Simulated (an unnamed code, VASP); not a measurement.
# C213N2 (H3 (N-V-N) centre in diamond): VASP beside the unnamed code

Aim: how closely do two programs agree when they are given the same cell, functional and k mesh? The cell is taken from a series of runs on this material, whose earlier steps may have relaxed, scaled, displaced or heated it; both programs get it as it stands.

Program: the unnamed code. Level of theory: plane waves, with VASP 6.6.1 beside it; PBE. Results are calculated unless marked as measured.

### Step 1. Starting point

The cell holds 215 atoms: 213 C and 2 N. Its edges and angles: a = 10.715 Å, b = 10.715 Å, c = 10.715 Å, α = 90.0°, β = 90.0°, γ = 90.0°. It derives from C (C (Fd-3m)). Nearest the centre at fractional (0.444, 0.500, 0.500): N214 at 1.43 Å, N215 at 1.43 Å, C109 at 2.03 Å, C108 at 2.03 Å, C111 at 2.14 Å, C105 at 2.14 Å, C126 at 2.14 Å, C106 at 2.14 Å.

### Step 2. The unnamed code: single point, PBE

The unnamed code runs on its default PAW (the set named soft_2) files.

A single point takes one fixed geometry, so differences don't come from the geometry; what else differs is listed under the comparison.

Input file input.yaml:

```yaml
crystal:
  lattice:
    - [10.71474526, 0.0, 0.0]
    - [0.0, 10.71474526, 0.0]
    - [0.0, 0.0, 10.71474526]
  atoms:
    - { symbol: C, position: [-0.00014623, 0.000243405, 0.166598915] }
    - { symbol: C, position: [-0.000144414, 0.166660909, 0.000182676] }
    - { symbol: C, position: [0.166598716, -4.73e-07, -6.2824e-05] }
    - { symbol: C, position: [0.166804718, 0.167115689, 0.167055264] }
    - { symbol: C, position: [0.083357372, 0.083714971, 0.250067818] }
    - { symbol: C, position: [0.083360632, 0.250128534, 0.083653729] }
    - { symbol: C, position: [0.249971025, 0.083636004, 0.083574077] }
    - { symbol: C, position: [0.250425745, 0.250865078, 0.250803528] }
    - { symbol: C, position: [-0.000212614, -9.26e-07, 0.499936791] }
    - { symbol: C, position: [0.000102328, 0.166945561, 0.333393492] }
    - { symbol: C, position: [0.166664118, 0.0005478, 0.333234876] }
    - { symbol: C, position: [0.166132317, 0.166196366, 0.500346332] }
    - { symbol: C, position: [0.083082659, 0.082830239, 0.583421292] }
    - { symbol: C, position: [0.083674874, 0.250266992, 0.416990977] }
    - { symbol: C, position: [0.250089627, 0.083774804, 0.416967154] }
    - { symbol: C, position: [0.248477795, 0.248820887, 0.583980497] }
    - { symbol: C, position: [-0.000145674, -0.000245273, 0.833275242] }
    - { symbol: C, position: [-0.00013596, 0.166190195, 0.666893005] }
    - { symbol: C, position: [0.166665098, -0.000549158, 0.666641429] }
    - { symbol: C, position: [0.166507769, 0.166289711, 0.833646509] }
    - { symbol: C, position: [0.08317303, 0.08316942, 0.916767533] }
    - { symbol: C, position: [0.082881853, 0.249486506, 0.750450809] }
    - { symbol: C, position: [0.249776884, 0.082665577, 0.750181728] }
    - { symbol: C, position: [0.249777697, 0.249755446, 0.917270961] }
    - { symbol: C, position: [0.000104443, 0.333455216, 0.166884764] }
    - { symbol: C, position: [-0.000212169, 0.499999143, -6.2581e-05] }
    - { symbol: C, position: [0.166665466, 0.333297347, 0.000486046] }
    - { symbol: C, position: [0.166136108, 0.500407059, 0.1661342] }
    - { symbol: C, position: [0.083677441, 0.41705181, 0.250203467] }
    - { symbol: C, position: [0.083080544, 0.58348213, 0.082767417] }
    - { symbol: C, position: [0.250089423, 0.417029563, 0.083713297] }
    - { symbol: C, position: [0.248478585, 0.584043172, 0.248757697] }
    - { symbol: C, position: [0.000155784, 0.333254184, 0.500112347] }
    - { symbol: C, position: [0.000159048, 0.500174105, 0.333192009] }
    - { symbol: C, position: [0.167766167, 0.334161757, 0.334101529] }
    - { symbol: C, position: [0.166518604, 0.499998892, 0.499935482] }
    - { symbol: C, position: [0.083194642, 0.4164258, 0.583511733] }
    - { symbol: C, position: [0.083198005, 0.583572177, 0.416362056] }
    - { symbol: C, position: [0.251581766, 0.41858396, 0.418523228] }
    - { symbol: C, position: [0.251579288, 0.581413937, 0.581351863] }
    - { symbol: C, position: [-0.000135735, 0.333043627, 0.833744614] }
    - { symbol: C, position: [0.000156689, 0.499824435, 0.666680554] }
    - { symbol: C, position: [0.165713968, 0.33266001, 0.667276887] }
    - { symbol: C, position: [0.166132657, 0.499591107, 0.833739445] }
    - { symbol: C, position: [0.083080885, 0.416514668, 0.917105654] }
    - { symbol: C, position: [0.083674377, 0.582946369, 0.749669942] }
    - { symbol: C, position: [0.248478962, 0.415954905, 0.751114573] }
    - { symbol: C, position: [0.250088933, 0.582969285, 0.916158947] }
    - { symbol: C, position: [-0.000133995, 0.666955144, 0.166128036] }
    - { symbol: C, position: [-0.000147029, 0.833337715, -0.000307991] }
    - { symbol: C, position: [0.166664991, 0.666702767, -0.00061212] }
    - { symbol: C, position: [0.166507522, 0.833709919, 0.166226825] }
    - { symbol: C, position: [0.082880706, 0.750512572, 0.249424452] }
    - { symbol: C, position: [0.083173015, 0.916830643, 0.083104009] }
    - { symbol: C, position: [0.249776359, 0.750243749, 0.082602398] }
    - { symbol: C, position: [0.249776588, 0.917332346, 0.249693213] }
    - { symbol: C, position: [0.000158684, 0.666743101, 0.499759695] }
    - { symbol: C, position: [-0.000135121, 0.833806791, 0.332979975] }
    - { symbol: C, position: [0.165717334, 0.667339459, 0.332595152] }
    - { symbol: C, position: [0.16613414, 0.833801167, 0.499527917] }
    - { symbol: C, position: [0.083676185, 0.74973224, 0.582880585] }
    - { symbol: C, position: [0.083081383, 0.917167697, 0.416453557] }
    - { symbol: C, position: [0.248482977, 0.751174156, 0.415890368] }
    - { symbol: C, position: [0.250090426, 0.91622112, 0.582906564] }
    - { symbol: C, position: [0.000104605, 0.666543711, 0.83298914] }
    - { symbol: C, position: [0.000105302, 0.833052253, 0.666481054] }
    - { symbol: C, position: [0.167767044, 0.66583535, 0.665774324] }
    - { symbol: C, position: [0.166806797, 0.832882231, 0.832818879] }
[... 12 lines left out ...]
    - { symbol: C, position: [0.583692562, 0.25165697, 0.251591278] }
    - { symbol: C, position: [0.33339411, -2.136e-06, 0.49993759] }
    - { symbol: C, position: [0.333660251, 0.168231326, 0.334538192] }
    - { symbol: C, position: [0.499915213, 0.000429994, 0.333462861] }
    - { symbol: C, position: [0.499967884, 0.167332289, 0.500463329] }
    - { symbol: C, position: [0.416526702, 0.083217807, 0.58349437] }
    - { symbol: C, position: [0.417235505, 0.252434538, 0.419298495] }
    - { symbol: C, position: [0.583138666, 0.083770198, 0.416893117] }
    - { symbol: C, position: [0.582007811, 0.251395469, 0.583136937] }
    - { symbol: C, position: [0.333248531, -0.000657419, 0.833128477] }
    - { symbol: C, position: [0.332806542, 0.165863887, 0.667176564] }
    - { symbol: C, position: [0.499916872, -0.000429627, 0.666410923] }
    - { symbol: C, position: [0.499630299, 0.165993547, 0.833941952] }
    - { symbol: C, position: [0.416552971, 0.08296569, 0.916970269] }
    - { symbol: C, position: [0.416118791, 0.248571666, 0.751362916] }
    - { symbol: C, position: [0.582995493, 0.083150785, 0.750004375] }
    - { symbol: C, position: [0.582994076, 0.249929303, 0.916785473] }
    - { symbol: C, position: [0.333662294, 0.334600032, 0.168167895] }
    - { symbol: C, position: [0.333395871, 0.499999033, -6.4407e-05] }
    - { symbol: C, position: [0.499919136, 0.333524089, 0.000364258] }
    - { symbol: C, position: [0.499971575, 0.50052653, 0.167267956] }
    - { symbol: C, position: [0.417235005, 0.419364524, 0.252370962] }
    - { symbol: C, position: [0.41652668, 0.583554977, 0.08315531] }
    - { symbol: C, position: [0.583137012, 0.416957663, 0.083706887] }
    - { symbol: C, position: [0.582008547, 0.583202729, 0.251332837] }
    - { symbol: C, position: [0.333050781, 0.333791454, 0.504372684] }
    - { symbol: C, position: [0.333049155, 0.504436576, 0.333726261] }
    - { symbol: C, position: [0.50007109, 0.338826419, 0.338763455] }
    - { symbol: "N", position: [0.409180761, 0.409109982, 0.590826302] }
    - { symbol: "N", position: [0.409192678, 0.590877097, 0.409051024] }
    - { symbol: C, position: [0.592747048, 0.416534729, 0.416472877] }
    - { symbol: C, position: [0.592748834, 0.583462012, 0.583398622] }
    - { symbol: C, position: [0.332807633, 0.332761572, 0.834072691] }
    - { symbol: C, position: [0.333050067, 0.495567662, 0.666145523] }
    - { symbol: C, position: [0.49600383, 0.33316582, 0.66676959] }
    - { symbol: C, position: [0.499971678, 0.499472802, 0.83260356] }
    - { symbol: C, position: [0.416527475, 0.41644261, 0.916717207] }
    - { symbol: C, position: [0.417234298, 0.580634721, 0.747500728] }
    - { symbol: C, position: [0.582006004, 0.416798703, 0.748538296] }
    - { symbol: C, position: [0.583137041, 0.583041989, 0.91616493] }
    - { symbol: C, position: [0.332808035, 0.66724011, 0.165798966] }
    - { symbol: C, position: [0.333250499, 0.833190558, -0.000720694] }
    - { symbol: C, position: [0.499918391, 0.666475094, -0.000492102] }
    - { symbol: C, position: [0.499632019, 0.834004579, 0.16593277] }
    - { symbol: C, position: [0.416118156, 0.751422932, 0.248512311] }
    - { symbol: C, position: [0.416551813, 0.91703204, 0.082904115] }
    - { symbol: C, position: [0.582995392, 0.7500666, 0.0830895] }
    - { symbol: C, position: [0.582994916, 0.916847059, 0.249868457] }
    - { symbol: C, position: [0.333047645, 0.66621172, 0.495505765] }
    - { symbol: C, position: [0.332807621, 0.834136463, 0.332697131] }
    - { symbol: C, position: [0.496003843, 0.666836868, 0.333100492] }
    - { symbol: C, position: [0.499969629, 0.83266788, 0.499411833] }
    - { symbol: C, position: [0.417235759, 0.747562604, 0.580569717] }
    - { symbol: C, position: [0.416528041, 0.916779454, 0.416378711] }
    - { symbol: C, position: [0.582009382, 0.748603112, 0.416734726] }
    - { symbol: C, position: [0.583138878, 0.916226643, 0.582978602] }
    - { symbol: C, position: [0.333662873, 0.665399335, 0.831704086] }
    - { symbol: C, position: [0.333663645, 0.831769646, 0.665338428] }
    - { symbol: C, position: [0.500074497, 0.661171632, 0.661109887] }
    - { symbol: C, position: [0.499853011, 0.832129208, 0.832065581] }
    - { symbol: C, position: [0.416723635, 0.749225648, 0.915603343] }
    - { symbol: C, position: [0.416725148, 0.915667067, 0.749162671] }
    - { symbol: C, position: [0.583690809, 0.748341066, 0.748277073] }
    - { symbol: C, position: [0.583248359, 0.916224218, 0.916160942] }
    - { symbol: C, position: [0.666458916, 0.000252067, 0.166767007] }
    - { symbol: C, position: [0.666461334, 0.166829124, 0.000188745] }
    - { symbol: C, position: [0.833108245, -8.86e-07, -6.2238e-05] }
    - { symbol: C, position: [0.833164217, 0.166891862, 0.166829114] }
    - { symbol: C, position: [0.749789477, 0.083651463, 0.250107459] }
    - { symbol: C, position: [0.74978936, 0.250171721, 0.083587584] }
    - { symbol: C, position: [0.916500371, 0.08343088, 0.083368284] }
    - { symbol: C, position: [0.916820543, 0.250142692, 0.250081008] }
    - { symbol: C, position: [0.666359321, 6.9e-07, 0.49993731] }
    - { symbol: C, position: [0.66662663, 0.167424888, 0.334000686] }
    - { symbol: C, position: [0.8329725, 9.3271e-05, 0.333269286] }
    - { symbol: C, position: [0.833550109, 0.166518761, 0.500204963] }
    - { symbol: C, position: [0.749509717, 0.083519687, 0.583301306] }
    - { symbol: C, position: [0.751005011, 0.249686075, 0.417034357] }
    - { symbol: C, position: [0.916651785, 0.083305291, 0.41673432] }
    - { symbol: C, position: [0.916966042, 0.249638619, 0.583564471] }
    - { symbol: C, position: [0.666460989, -0.000251351, 0.833106685] }
    - { symbol: C, position: [0.665858462, 0.167319078, 0.666733039] }
    - { symbol: C, position: [0.832974471, -9.6297e-05, 0.666603294] }
    - { symbol: C, position: [0.833008403, 0.166523269, 0.833413394] }
    - { symbol: C, position: [0.749745378, 0.083245282, 0.91669073] }
    - { symbol: C, position: [0.749733641, 0.249962621, 0.749972132] }
    - { symbol: C, position: [0.916373782, 0.083077984, 0.750047937] }
    - { symbol: C, position: [0.916374307, 0.249888048, 0.91686053] }
    - { symbol: C, position: [0.666626909, 0.33406531, 0.167362896] }
    - { symbol: C, position: [0.666361281, 0.500001331, -6.4038e-05] }
    - { symbol: C, position: [0.832974613, 0.333332237, 3.2007e-05] }
    - { symbol: C, position: [0.833549953, 0.500269638, 0.166457398] }
    - { symbol: C, position: [0.751006662, 0.417095441, 0.249622028] }
    - { symbol: C, position: [0.749510158, 0.583363664, 0.083457018] }
    - { symbol: C, position: [0.91665369, 0.41679555, 0.083243605] }
    - { symbol: C, position: [0.916968951, 0.583623901, 0.249576865] }
    - { symbol: C, position: [0.667247429, 0.334924095, 0.500758966] }
    - { symbol: C, position: [0.667242539, 0.500823207, 0.334863094] }
    - { symbol: C, position: [0.833603849, 0.333564493, 0.333501371] }
    - { symbol: C, position: [0.834096603, 0.499999371, 0.499935058] }
    - { symbol: C, position: [0.751691498, 0.416108097, 0.583831083] }
    - { symbol: C, position: [0.751691603, 0.583894999, 0.416042907] }
    - { symbol: C, position: [0.917143616, 0.416719816, 0.41665698] }
    - { symbol: C, position: [0.917143568, 0.583280755, 0.583216226] }
    - { symbol: C, position: [0.665859373, 0.333201935, 0.832614402] }
    - { symbol: C, position: [0.6672448, 0.499180649, 0.665007376] }
    - { symbol: C, position: [0.833920625, 0.333024483, 0.66691403] }
    - { symbol: C, position: [0.833550815, 0.499733182, 0.833416489] }
    - { symbol: C, position: [0.749508054, 0.416634052, 0.91641786] }
    - { symbol: C, position: [0.751006634, 0.58290334, 0.750253495] }
    - { symbol: C, position: [0.916964924, 0.416372948, 0.750298921] }
    - { symbol: C, position: [0.916652782, 0.583201798, 0.916631706] }
    - { symbol: C, position: [0.66585895, 0.666794515, 0.167258878] }
    - { symbol: C, position: [0.666458933, 0.833170096, -0.000315525] }
    - { symbol: C, position: [0.832974856, 0.666666173, -0.000159947] }
    - { symbol: C, position: [0.833007, 0.833475052, 0.166460908] }
    - { symbol: C, position: [0.749736375, 0.750035109, 0.249900742] }
    - { symbol: C, position: [0.749744993, 0.916752253, 0.083182493] }
    - { symbol: C, position: [0.916374489, 0.750110082, 0.083014556] }
    - { symbol: C, position: [0.916374641, 0.916922519, 0.249826583] }
    - { symbol: C, position: [0.667243299, 0.665071975, 0.499115071] }
    - { symbol: C, position: [0.665858872, 0.832678575, 0.333141486] }
    - { symbol: C, position: [0.833921524, 0.666974277, 0.332960604] }
    - { symbol: C, position: [0.833550844, 0.833479194, 0.499667765] }
    - { symbol: C, position: [0.75100659, 0.750314759, 0.582840809] }
    - { symbol: C, position: [0.749509412, 0.916480739, 0.416573055] }
    - { symbol: C, position: [0.916966552, 0.750360771, 0.41631025] }
    - { symbol: C, position: [0.916653958, 0.916694105, 0.583138754] }
    - { symbol: C, position: [0.666627375, 0.6659352, 0.832510345] }
    - { symbol: C, position: [0.666628629, 0.832575231, 0.6658728] }
    - { symbol: C, position: [0.833604446, 0.666434697, 0.666371879] }
    - { symbol: C, position: [0.833164879, 0.833105448, 0.833044848] }
    - { symbol: C, position: [0.749789076, 0.749827331, 0.916286214] }
    - { symbol: C, position: [0.749791647, 0.916348772, 0.749764816] }
    - { symbol: C, position: [0.916820458, 0.749857823, 0.749793477] }
    - { symbol: C, position: [0.916500364, 0.916569799, 0.916503956] }
basis:
  ecutwfc: 420
  xc_grid: 2
hamiltonian:
  xc: pbe
kpoints:
  mp_grid: { grid: [1, 1, 1] }
magnetization:
  spin_polarized: true
  initial_magnetization: 2
  spin_locking: { lock_magnetization: hard }
scf:
  occupations: { method: fermi_dirac, width: 0.01 }
  max_iter: 120
  n_extra_bands: 20
  lower_state_search: "off"
output:
  forces: true
checkpoint:
  read: "../ground.run"
```

Run with:

```sh
$ dft run input.yaml --threads 4 --pin off --max-ram 7536MiB --backend cpu --events-out ev --progress --plain --runs-dir out
```

The log of the run:

```text
Warning: the atoms were moved onto the symmetric positions of the space group found under crystal.symmetry.tolerance 1.0e-5 (fractional; no operation is sought that the atoms, as they stand in a round, miss by more than twice it, and no atom is moved by as much as it), and the run uses the moved positions. Before a round's move an operation carried an atom to 1.85e-4 Å from where it should land, the largest such dist [...]
[...]
atom  51  C      0.00170289    -0.00633623    -0.00031571
  atom  52  C      0.00103168    -0.00882863     0.00882863
  atom  53  C     -0.00867085     0.00848528    -0.00848528
  atom  54  C     -0.00952977     0.00126595    -0.00126595
  atom  55  C     -0.01032099     0.00969559    -0.00404859
  atom  56  C     -0.01032099     0.00404859    -0.00969559
  atom  57  C      0.00284090    -0.00048375     0.00330605
  atom  58  C      0.00454971    -0.00139621     0.00651998
  atom  59  C     -0.00268232    -0.00216542     0.00216542
  atom  60  C      0.02864626    -0.01844009     0.04477551
  atom  61  C     -0.01049688    -0.00463571    -0.00433741
  atom  62  C     -0.00197242    -0.01087876    -0.02168614
  atom  63  C      0.02002577    -0.01146613    -0.11123677
  atom  64  C      0.00077983     0.00299885     0.00251832
  atom  65  C      0.00904960     0.00304492    -0.00047659
  atom  66  C      0.00904960    -0.00047659     0.00304492
  atom  67  C      0.01080579     0.00859024     0.00859024
  atom  68  C      0.00271170    -0.00400527    -0.00400527
  atom  69  C     -0.00872902     0.00042430     0.00265078
  atom  70  C     -0.00872902     0.00265078     0.00042430
  atom  71  C      0.00066720     0.01060664     0.01060664
  atom  72  C     -0.00703951     0.00223846     0.00223846
  atom  73  C      0.00310137     0.00064778     0.01058695
  atom  74  C      0.00310137     0.01058695     0.00064778
[...]
atom 208  C      0.01405675     0.01128175    -0.00368890
  atom 209  C      0.01405675    -0.00368890     0.01128175
  atom 210  C      0.02278229     0.00820457     0.00820457
  atom 211  C      0.01638827     0.00444880     0.00444880
  atom 212  C     -0.01978032    -0.01104281    -0.00062328
  atom 213  C     -0.01978032    -0.00062328    -0.01104281
  atom 214  C     -0.02165594    -0.00634787    -0.00634787
  atom 215  C     -0.01452013    -0.00135502    -0.00135502
  max |Σ_I F_I| component: 4.67e-5 eV/Å
```

Run time: 38 s. Hardware: 4 threads of Arm Neoverse V2, shared host; peak memory 2.9 GiB.

[end of part 1 of 2]

[Lines on the potential files, build, host, timing and source positions are cut from VASP's logs without a mark.]

[Logs are printed without paths, hosts, clocks, repeated set-up lines and the standing remarks that a program may print on its own settings, such as how far it seeks lower states.]

[Hosts, paths, dates, database ids (printed as entryN), source tags and the programs' standing remarks are cut or masked in the printed files.]

[VASP runs that did not converge can be left out without a line of their own.]
